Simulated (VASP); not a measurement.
# NaF (Villiaumite): NMR shieldings, part 3 of 3

Aim: NMR shielding tensors and field gradients of NaF (Villiaumite). The cell is of the rock-salt type, one of the forms listed for this formula. The start is a cell from a database of measured crystal structures.

VASP 6.6.1, plane waves and PAW; the level of theory is named at each step.

So far. Step 2 (Ground state): The cell has a gap of 6.28 eV on this mesh.

## (4) Another functional

This step: chemical shifts by linear response (GIPAW), LDA; plane waves and PAW (Na_pv, F) (VASP 6.6.1).

The functional is changed, to see how much the shieldings depend on it.

Contents of INCAR:

```
SYSTEM = NaF
PREC = Accurate
ENCUT = 560
EDIFF = 1E-09
NELM = 100
ISMEAR = 0
SIGMA = 0.01
LREAL = .FALSE.
ALGO = Normal
GGA = CA
NBANDS = 13
LWAVE = .FALSE.
LCHARG = .FALSE.
KPAR = 2
LCHIMAG = .TRUE.
LEFG = .TRUE.
DQ = 0.001
ICHIBARE = 1
LNMR_SYM_RED = .TRUE.
```

Contents of POSCAR:

```
NaF
1.0
    0.0000000000      2.3200000000      2.3200000000
    2.3200000000      0.0000000000      2.3200000000
    2.3200000000      2.3200000000      0.0000000000
Na F
1 1
Direct
    0.0000000000      0.0000000000      0.0000000000
    0.5000000000      0.5000000000      0.5000000000
```

Contents of KPOINTS:

```
Automatic mesh
0
Gamma
8 8 8
0 0 0
```

The projector-augmented-wave data sets are Na_pv and F (PBE family, release 64).

On the command line:

```sh
> mpirun -np 2 vasp_std
```

Log:

```text
[banner, memory and clock lines left out]
running    2 mpi-ranks, on    1 nodes
 distrk:  each k-point on    1 cores,    2 groups
 distr:  one band on    1 cores,    1 groups

 POSCAR found type information on POSCAR NaF
 POSCAR found :  2 types and       2 ions
|                                                                             |
|               ----> ADVICE to this user running VASP <----                  |
|                                                                             |
|     You enforced a specific xc type in the INCAR file but a different       |
|     [... a line on the potential file left out ...]
|     I HOPE YOU KNOW WHAT YOU ARE DOING!                                     |
|                                                                             |

 LDA part: xc-table for (Slater(with rela. corr.)+CA(PZ))
 , standard interpolation
 POSCAR, INCAR and KPOINTS ok, starting setup
 FFT: planning ... GRIDC
 FFT: planning ... GRID_SOFT
 FFT: planning ... GRID
 WAVECAR not read
 entering main loop
       N       E                     dE             d eps       ncg     rms          rms(c)
DAV:   1     0.110242151874E+03    0.11024E+03   -0.82590E+03   762   0.138E+03
DAV:   2    -0.406163798299E+01   -0.11430E+03   -0.10467E+03   799   0.357E+02
DAV:   3    -0.100548765432E+02   -0.59932E+01   -0.59700E+01   919   0.774E+01
DAV:   4    -0.101097764365E+02   -0.54900E-01   -0.54895E-01   824   0.768E+00
DAV:   5    -0.101103333425E+02   -0.55691E-03   -0.55690E-03   939   0.783E-01    0.464E+00
DAV:   6    -0.939874579536E+01    0.71159E+00   -0.26162E+00   889   0.164E+01    0.182E+00
DAV:   7    -0.936975625007E+01    0.28990E-01   -0.38238E-02   764   0.240E+00    0.982E-01
DAV:   8    -0.935469357571E+01    0.15063E-01   -0.23126E-02   829   0.402E+00    0.136E-01
DAV:   9    -0.935470717074E+01   -0.13595E-04   -0.21554E-03   924   0.632E-01    0.685E-02
DAV:  10    -0.935470734156E+01   -0.17082E-06   -0.55064E-04   824   0.208E-01    0.414E-02
DAV:  11    -0.935468737424E+01    0.19967E-04   -0.84969E-05   814   0.117E-01    0.214E-03
DAV:  12    -0.935468768741E+01   -0.31317E-06   -0.43241E-06   834   0.192E-02    0.152E-03
DAV:  13    -0.935468768053E+01    0.68756E-08   -0.26275E-07   964   0.507E-03    0.590E-04
DAV:  14    -0.935468767355E+01    0.69838E-08   -0.51031E-08   867   0.290E-03    0.254E-04
DAV:  15    -0.935468767438E+01   -0.83310E-09   -0.20592E-09   776   0.469E-04
ion   1
     0.0000000     0.0000000    -0.0000000    -0.0000000    -0.0000000    -0.0000000
     0.0000330     0.0000000    -0.0000000    -0.0000000    -0.0000000    -0.0000000
     0.0000455     0.0000000    -0.0000000    -0.0000000    -0.0000000    -0.0000000
     0.0000627     0.0000000    -0.0000000    -0.0000000    -0.0000000    -0.0000000
     0.0000863     0.0000000    -0.0000000    -0.0000000    -0.0000000    -0.0000000

     0.0000000     0.0000000    -0.0000000    -0.0000000    -0.0000000    -0.0000000
     0.0000330     0.0000000    -0.0000000    -0.0000000    -0.0000000    -0.0000000
     0.0000455     0.0000000    -0.0000000    -0.0000000    -0.0000000    -0.0000000
     0.0000627     0.0000000    -0.0000000    -0.0000000    -0.0000000    -0.0000000
     0.0000863     0.0000000    -0.0000000    -0.0000000    -0.0000000    -0.0000000

ion   2
     0.0000000    -0.0000000    -0.0000000     0.0000000     0.0000000     0.0000000
     0.0000310    -0.0000000    -0.0000000     0.0000000     0.0000000     0.0000000
     0.0000427    -0.0000000    -0.0000000     0.0000000     0.0000000     0.0000000
     0.0000588    -0.0000000    -0.0000000     0.0000000     0.0000000     0.0000000
     0.0000810    -0.0000000    -0.0000000     0.0000000     0.0000000     0.0000000

     0.0000000    -0.0000000    -0.0000000     0.0000000     0.0000000     0.0000000
     0.0000310    -0.0000000    -0.0000000     0.0000000     0.0000000     0.0000000
     0.0000427    -0.0000000    -0.0000000     0.0000000     0.0000000     0.0000000
     0.0000588    -0.0000000    -0.0000000     0.0000000     0.0000000     0.0000000
     0.0000810    -0.0000000    -0.0000000     0.0000000     0.0000000     0.0000000

   1 F= -.93546877E+01 E0= -.93546877E+01  d E =-.799893-150
DAV:   1    -0.189194175610E+03   -0.18919E+03    0.00000E+00     0   0.000E+00
DAV:   2    -0.189194175610E+03    0.00000E+00    0.00000E+00     0   0.000E+00
BDIR= 1  IDIR= 2  IQ= -1
DAV:   1    -0.378386123253E+03   -0.37839E+03   -0.11295E-02   894   0.896E-01
DAV:   2    -0.378386161652E+03   -0.38398E-04   -0.38398E-04   829   0.172E-01
DAV:   3    -0.378386161842E+03   -0.19059E-06   -0.19056E-06   909   0.144E-02
DAV:   4    -0.378386161845E+03   -0.24410E-08   -0.24674E-08   834   0.163E-03
DAV:   5    -0.378386161845E+03   -0.74351E-10   -0.44452E-10   732   0.195E-04
       N       E                     dE             d eps       ncg     rms
RMM:   1    -0.379851788846E+02   -0.37985E+02   -0.20528E+02  1354   0.855E+01
RMM:   2    -0.388577037655E+02   -0.87252E+00   -0.34387E+00  1452   0.140E+01
RMM:   3    -0.389295680175E+02   -0.71864E-01   -0.34109E-01  1498   0.460E+00
RMM:   4    -0.389341602471E+02   -0.45922E-02   -0.16706E-02  1536   0.986E-01
RMM:   5    -0.389344892264E+02   -0.32898E-03   -0.89078E-04  1502   0.191E-01
RMM:   6    -0.389345153130E+02   -0.26087E-04   -0.90450E-05  1513   0.490E-02
RMM:   7    -0.389345175564E+02   -0.22434E-05   -0.50089E-06  1466   0.946E-03
RMM:   8    -0.389345178081E+02   -0.25171E-06   -0.71046E-07  1427   0.272E-03
RMM:   9    -0.389345178314E+02   -0.23305E-07   -0.56444E-08  1233   0.701E-04
RMM:  10    -0.389345178344E+02   -0.29672E-08   -0.68923E-09  1050   0.216E-04
RMM:  11    -0.389345178348E+02   -0.33629E-09   -0.90280E-10   900   0.842E-05
BDIR= 1  IDIR= 2  IQ=  0
DAV:   1    -0.378388398774E+03   -0.37839E+03   -0.30234E-10   427   0.169E-04
DAV:   2    -0.378388398774E+03   -0.74238E-10   -0.15054E-11   447   0.399E-05
       N       E                     dE             d eps       ncg     rms
RMM:   1    -0.379926927783E+02   -0.37993E+02   -0.20522E+02  1356   0.855E+01
RMM:   2    -0.388667216194E+02   -0.87403E+00   -0.34454E+00  1442   0.140E+01
RMM:   3    -0.389386743205E+02   -0.71953E-01   -0.34156E-01  1498   0.461E+00
RMM:   4    -0.389433535007E+02   -0.46792E-02   -0.16898E-02  1506   0.984E-01
RMM:   5    -0.389436859295E+02   -0.33243E-03   -0.90188E-04  1471   0.190E-01
RMM:   6    -0.389437127028E+02   -0.26773E-04   -0.90862E-05  1474   0.475E-02
RMM:   7    -0.389437149599E+02   -0.22572E-05   -0.50213E-06  1444   0.931E-03
RMM:   8    -0.389437152160E+02   -0.25606E-06   -0.73871E-07  1370   0.271E-03
[...]
RMM:   3    -0.405954589949E+02   -0.90608E-01   -0.39916E-01  1545   0.517E+00
RMM:   4    -0.406009886326E+02   -0.55296E-02   -0.23450E-02  1610   0.118E+00
RMM:   5    -0.406013822848E+02   -0.39365E-03   -0.87007E-04  1560   0.186E-01
RMM:   6    -0.406014123519E+02   -0.30067E-04   -0.91659E-05  1561   0.447E-02
RMM:   7    -0.406014163473E+02   -0.39954E-05   -0.87846E-06  1567   0.114E-02
RMM:   8    -0.406014167795E+02   -0.43223E-06   -0.12060E-06  1521   0.325E-03
RMM:   9    -0.406014168409E+02   -0.61372E-07   -0.13684E-07  1354   0.975E-04
RMM:  10    -0.406014168481E+02   -0.71871E-08   -0.19566E-08  1194   0.320E-04
RMM:  11    -0.406014168491E+02   -0.10520E-08   -0.23518E-09  1051   0.117E-04
RMM:  12    -0.406014168493E+02   -0.12685E-09   -0.34489E-10   981   0.619E-05
BDIR= 3  IDIR= 1  IQ=  0
DAV:   1    -0.378388398774E+03   -0.37839E+03   -0.30212E-10   427   0.169E-04
DAV:   2    -0.378388398774E+03   -0.37119E-10   -0.15026E-11   447   0.399E-05
       N       E                     dE             d eps       ncg     rms
RMM:   1    -0.394280208262E+02   -0.39428E+02   -0.19917E+02  1386   0.871E+01
RMM:   2    -0.405083810896E+02   -0.10804E+01   -0.45866E+00  1474   0.146E+01
RMM:   3    -0.405989823388E+02   -0.90601E-01   -0.39905E-01  1537   0.517E+00
RMM:   4    -0.406045033622E+02   -0.55210E-02   -0.23419E-02  1576   0.117E+00
RMM:   5    -0.406048967539E+02   -0.39339E-03   -0.87083E-04  1542   0.185E-01
RMM:   6    -0.406049268682E+02   -0.30114E-04   -0.91661E-05  1525   0.446E-02
RMM:   7    -0.406049308730E+02   -0.40048E-05   -0.88342E-06  1536   0.116E-02
RMM:   8    -0.406049313061E+02   -0.43316E-06   -0.12069E-06  1459   0.326E-03
RMM:   9    -0.406049313675E+02   -0.61402E-07   -0.13710E-07  1308   0.976E-04
RMM:  10    -0.406049313747E+02   -0.71777E-08   -0.19517E-08  1132   0.320E-04
RMM:  11    -0.406049313758E+02   -0.10497E-08   -0.23565E-09   995   0.117E-04
RMM:  12    -0.406049313759E+02   -0.12486E-09   -0.34033E-10   926   0.618E-05
BDIR= 3  IDIR= 1  IQ=  1
DAV:   1    -0.378388832348E+03   -0.37839E+03   -0.11321E-02   889   0.890E-01
DAV:   2    -0.378388873984E+03   -0.41636E-04   -0.41636E-04   824   0.173E-01
DAV:   3    -0.378388874199E+03   -0.21476E-06   -0.21476E-06   904   0.143E-02
DAV:   4    -0.378388874202E+03   -0.30658E-08   -0.30071E-08   834   0.165E-03
DAV:   5    -0.378388874202E+03   -0.66962E-10   -0.56080E-10   733   0.206E-04
       N       E                     dE             d eps       ncg     rms
RMM:   1    -0.394306004008E+02   -0.39431E+02   -0.19924E+02  1385   0.871E+01
RMM:   2    -0.405114605423E+02   -0.10809E+01   -0.45891E+00  1483   0.146E+01
RMM:   3    -0.406022138640E+02   -0.90753E-01   -0.39901E-01  1551   0.517E+00
RMM:   4    -0.406077312267E+02   -0.55174E-02   -0.23413E-02  1615   0.117E+00
RMM:   5    -0.406081247558E+02   -0.39353E-03   -0.87227E-04  1570   0.185E-01
RMM:   6    -0.406081549399E+02   -0.30184E-04   -0.91801E-05  1571   0.447E-02
RMM:   7    -0.406081589524E+02   -0.40125E-05   -0.88681E-06  1572   0.116E-02
RMM:   8    -0.406081593866E+02   -0.43424E-06   -0.12079E-06  1525   0.327E-03
RMM:   9    -0.406081594481E+02   -0.61520E-07   -0.13802E-07  1353   0.980E-04
RMM:  10    -0.406081594553E+02   -0.71279E-08   -0.19404E-08  1188   0.319E-04
RMM:  11    -0.406081594563E+02   -0.10390E-08   -0.23189E-09  1046   0.116E-04
RMM:  12    -0.406081594564E+02   -0.12387E-09   -0.33782E-10   979   0.618E-05
BDIR= 3  IDIR= 2  IQ= -1
DAV:   1    -0.378386123253E+03   -0.37839E+03   -0.11295E-02   894   0.896E-01
DAV:   2    -0.378386161652E+03   -0.38398E-04   -0.38398E-04   829   0.172E-01
DAV:   3    -0.378386161842E+03   -0.19054E-06   -0.19056E-06   909   0.144E-02
DAV:   4    -0.378386161845E+03   -0.24875E-08   -0.24675E-08   834   0.163E-03
DAV:   5    -0.378386161845E+03    0.55707E-11   -0.44519E-10   732   0.195E-04
       N       E                     dE             d eps       ncg     rms
RMM:   1    -0.398362847481E+02   -0.39836E+02   -0.22375E+02  1362   0.868E+01
RMM:   2    -0.409175551977E+02   -0.10813E+01   -0.46047E+00  1455   0.149E+01
RMM:   3    -0.410088244083E+02   -0.91269E-01   -0.43733E-01  1516   0.535E+00
RMM:   4    -0.410141517584E+02   -0.53274E-02   -0.22601E-02  1578   0.109E+00
RMM:   5    -0.410145132416E+02   -0.36148E-03   -0.86281E-04  1515   0.180E-01
RMM:   6    -0.410145400210E+02   -0.26779E-04   -0.84733E-05  1529   0.476E-02
RMM:   7    -0.410145435887E+02   -0.35677E-05   -0.79975E-06  1521   0.116E-02
RMM:   8    -0.410145439594E+02   -0.37069E-06   -0.10062E-06  1467   0.321E-03
RMM:   9    -0.410145440111E+02   -0.51666E-07   -0.11763E-07  1275   0.910E-04
RMM:  10    -0.410145440171E+02   -0.60656E-08   -0.15974E-08  1125   0.291E-04
RMM:  11    -0.410145440180E+02   -0.87005E-09   -0.19943E-09   967   0.105E-04
BDIR= 3  IDIR= 2  IQ=  0
DAV:   1    -0.378388398774E+03   -0.37839E+03   -0.30232E-10   427   0.169E-04
DAV:   2    -0.378388398774E+03   -0.36266E-10   -0.15104E-11   447   0.399E-05
       N       E                     dE             d eps       ncg     rms
RMM:   1    -0.398280467807E+02   -0.39828E+02   -0.22369E+02  1362   0.868E+01
RMM:   2    -0.409074983094E+02   -0.10795E+01   -0.45938E+00  1441   0.149E+01
RMM:   3    -0.409984719393E+02   -0.90974E-01   -0.43671E-01  1509   0.534E+00
RMM:   4    -0.410037911259E+02   -0.53192E-02   -0.22539E-02  1537   0.109E+00
RMM:   5    -0.410041512682E+02   -0.36014E-03   -0.85856E-04  1484   0.180E-01
RMM:   6    -0.410041779505E+02   -0.26682E-04   -0.84469E-05  1500   0.476E-02
RMM:   7    -0.410041815065E+02   -0.35561E-05   -0.79592E-06  1490   0.115E-02
RMM:   8    -0.410041818764E+02   -0.36985E-06   -0.10052E-06  1417   0.320E-03
RMM:   9    -0.410041819280E+02   -0.51611E-07   -0.11745E-07  1238   0.914E-04
RMM:  10    -0.410041819341E+02   -0.60759E-08   -0.16029E-08  1092   0.293E-04
RMM:  11    -0.410041819349E+02   -0.87321E-09   -0.20001E-09   945   0.106E-04
BDIR= 3  IDIR= 2  IQ=  1
DAV:   1    -0.378390629604E+03   -0.37839E+03   -0.11295E-02   899   0.896E-01
DAV:   2    -0.378390667898E+03   -0.38294E-04   -0.38294E-04   819   0.172E-01
DAV:   3    -0.378390668092E+03   -0.19433E-06   -0.19432E-06   924   0.146E-02
DAV:   4    -0.378390668094E+03   -0.25669E-08   -0.26037E-08   839   0.167E-03
DAV:   5    -0.378390668095E+03   -0.26319E-10   -0.49582E-10   738   0.201E-04
       N       E                     dE             d eps       ncg     rms
RMM:   1    -0.398195691397E+02   -0.39820E+02   -0.22362E+02  1365   0.868E+01
RMM:   2    -0.408969729525E+02   -0.10774E+01   -0.45814E+00  1454   0.149E+01
RMM:   3    -0.409878245613E+02   -0.90852E-01   -0.43615E-01  1510   0.535E+00
RMM:   4    -0.409931417579E+02   -0.53172E-02   -0.22513E-02  1576   0.109E+00
RMM:   5    -0.409935013318E+02   -0.35957E-03   -0.85623E-04  1505   0.180E-01
RMM:   6    -0.409935279342E+02   -0.26602E-04   -0.84217E-05  1527   0.476E-02
RMM:   7    -0.409935314774E+02   -0.35432E-05   -0.78993E-06  1513   0.114E-02
RMM:   8    -0.409935318462E+02   -0.36879E-06   -0.10044E-06  1466   0.318E-03
RMM:   9    -0.409935318978E+02   -0.51579E-07   -0.11732E-07  1270   0.910E-04
RMM:  10    -0.409935319039E+02   -0.60921E-08   -0.16100E-08  1119   0.292E-04
RMM:  11    -0.409935319048E+02   -0.87763E-09   -0.20093E-09   971   0.106E-04
       N       E                     dE             d eps       ncg     rms
RLQ:   1    -0.119277420312E+01   -0.11928E+01   -0.52624E+01   938   0.895E+01
RLQ:   2    -0.121269046009E+01   -0.19916E-01   -0.68763E-02  1184   0.116E+00
RLQ:   3    -0.121430988825E+01   -0.16194E-02   -0.25343E-03  1190   0.255E-01
RLQ:   4    -0.121442766563E+01   -0.11778E-03   -0.36187E-04  1196   0.473E-02
RLQ:   5    -0.121443779437E+01   -0.10129E-04   -0.11330E-05  1161   0.103E-02
RLQ:   6    -0.121443839876E+01   -0.60438E-06   -0.18722E-06   970   0.273E-03
RLQ:   7    -0.121443846814E+01   -0.69380E-07   -0.97602E-08   805   0.689E-04
RLQ:   8    -0.121443847126E+01   -0.31272E-08   -0.11132E-08   674   0.185E-04
RLQ:   9    -0.121443847168E+01   -0.41533E-09   -0.49575E-10   569   0.676E-05
```

The job ended after 2.7 min (2 MPI ranks of Intel Xeon 6975P-C (Granite Rapids), shared host; peak memory 0.34 GiB; 5.4 min of CPU time).

OUTCAR, selected parts (step 4):

```text
The static configuration has the point symmetry O_h .

 Found     29 irreducible k-points:

   NELECT =      14.0000    total number of electrons

  Total       -0.6900517     -0.6900517     -0.6900517      0.0000000      0.0000000      0.0000000
  in kB      -44.2688523    -44.2688523    -44.2688523      0.0000000      0.0000000      0.0000000
  external PRESSURE =     -44.2688523 kB  Pullay stress =       0.0000000 kB

  ORBITAL MAGNETIC SUSCEPTIBILITY, excluding core contribution
 -------------------------------------------------------------
  Approximate magnetic susceptibility, pGv (10^-6 cm^3/mole)
     1        -10.291368          0.000000         -0.000000
     2          0.000000        -10.291368          0.000000
     3          0.000000         -0.000000        -10.291368
 -------------------------------------------------------------
  Approximate magnetic susceptibility, vGv (10^-6 cm^3/mole)
     1        -10.985297         -0.000000         -0.000000
     2         -0.000000        -10.985297         -0.000000
     3          0.000000          0.000000        -10.985297

  BDIR labels direction of applied magnetic field (i.e. B0)
  For BDIR==1, B0 along x-axis, etc.
  Induced field listed along cartesian directions for each BDIR
 ------------------------------------------------------------------------------------------
                 EXCLUDING G=0 CONTRIBUTION              INCLUDING G=0 CONTRIBUTION
 ------------------------------------------------------------------------------------------
  ion  BDIR            X           Y           Z                X           Y           Z
          (   iso_shield        span        skew ) (   iso_shield        span        skew )
 ------------------------------------------------------------------------------------------
    1     1     529.3291      0.0000     -0.0000         535.7800     -0.0000     -0.0000
          2       0.0000    529.3291     -0.0000           0.0000    535.7800     -0.0000
          3       0.0000      0.0000    529.3291           0.0000      0.0000    535.7800
          (     529.3291      0.0000      0.0000 ) (     535.7800      0.0000      0.0000 )

    2     1     373.5435     -0.0000      0.0000         379.9943     -0.0000      0.0000
          2      -0.0000    373.5435      0.0000          -0.0000    379.9943      0.0000
          3      -0.0000      0.0000    373.5435          -0.0000      0.0000    379.9943
          (     373.5435      0.0000      0.0000 ) (     379.9943      0.0000      0.0000 )
 ------------------------------------------------------------------------------------------

[... 11 parts as in an earlier step ...]

[... 1 further part left out ...]
```

The PAW data sets were made with PBE, though LDA sets exist; this is a small mismatch.

Numbers from this step:

| Property | Result |
| --- | --- |
| free energy (TOTEN) | -9.355 eV |
| Fermi energy | -2.365 eV |
| pressure | -4.427 GPa |
| gap on the k-mesh | 5.939 eV |
| least direct gap on the k-mesh | 5.939 eV |

Valence and core; the G = 0 term is that of a spherical sample. NMR shielding, by row:

| atom | isotropic shielding (ppm) | span (ppm) | skew | isotropic shielding without the G = 0 term (ppm) |
| --- | --- | --- | --- | --- |
| Na1 | 535.8 | 0 | - | 529.3 |
| F2 | 380 | 0 | - | 373.5 |

Electric field gradients, by row:

| atom | Vxx (V/Å²) | Vyy (V/Å²) | Vzz (V/Å²) | asymmetry |
| --- | --- | --- | --- | --- |
| Na1 | 0.002 | 0.002 | -0.004 | - |
| F2 | -0.002 | -0.002 | 0.003 | - |

Against the first run the largest change is -11.7 ppm, on F2.

## (5) Summary

This step: chemical shifts by linear response (GIPAW), PBE, LDA; plane waves and PAW (VASP 6.6.1).

No new run; the numbers come from the runs before.

Isotropic shieldings. Cost is wall time times ranks on a shared host. Shieldings by setting:

| run | ENCUT (eV) | k mesh | Na1 a (ppm) | F2 b (ppm) | cost (core minutes) |
| --- | --- | --- | --- | --- | --- |
| first run | 560 | 8x8x8 | 544.2 | 391.6 | 5.23 |
| another functional | 560 | 8x8x8 | 535.8 | 380 | 5.44 |

## (6) Outcome

- Na, isotropic shielding: 544.2 ppm
- F, isotropic shielding: 391.6 ppm

What this shows: At PBE the isotropic shieldings are Na 544.2 ppm; F 391.6 ppm. In the first run all tensors are isotropic to 0.5 ppm, as the cubic site symmetry asks. In the undistorted cell the field gradients vanish by symmetry; what its table shows is numerical noise. Against the first shielding run, the one with another functional moves the shieldings by at most 12 ppm. Shifts were not obtained, since a shift is the shielding of a reference compound, computed alike, less these values. The G = 0 term is the part set by the sample's shape, taken here for a sphere. No finer mesh was run. The cell is of the rock-salt type, one of the forms listed for this formula.

[Lines on the potential files, build, host, timing and source positions are cut from VASP's logs without a mark.]

[Logs are printed without paths, hosts, clocks, repeated set-up lines and the standing remarks that a program may print on its own settings, such as how far it seeks lower states.]

[Hosts, paths, dates, database ids (printed as entryN), source tags and the programs' standing remarks are cut or masked in the printed files.]
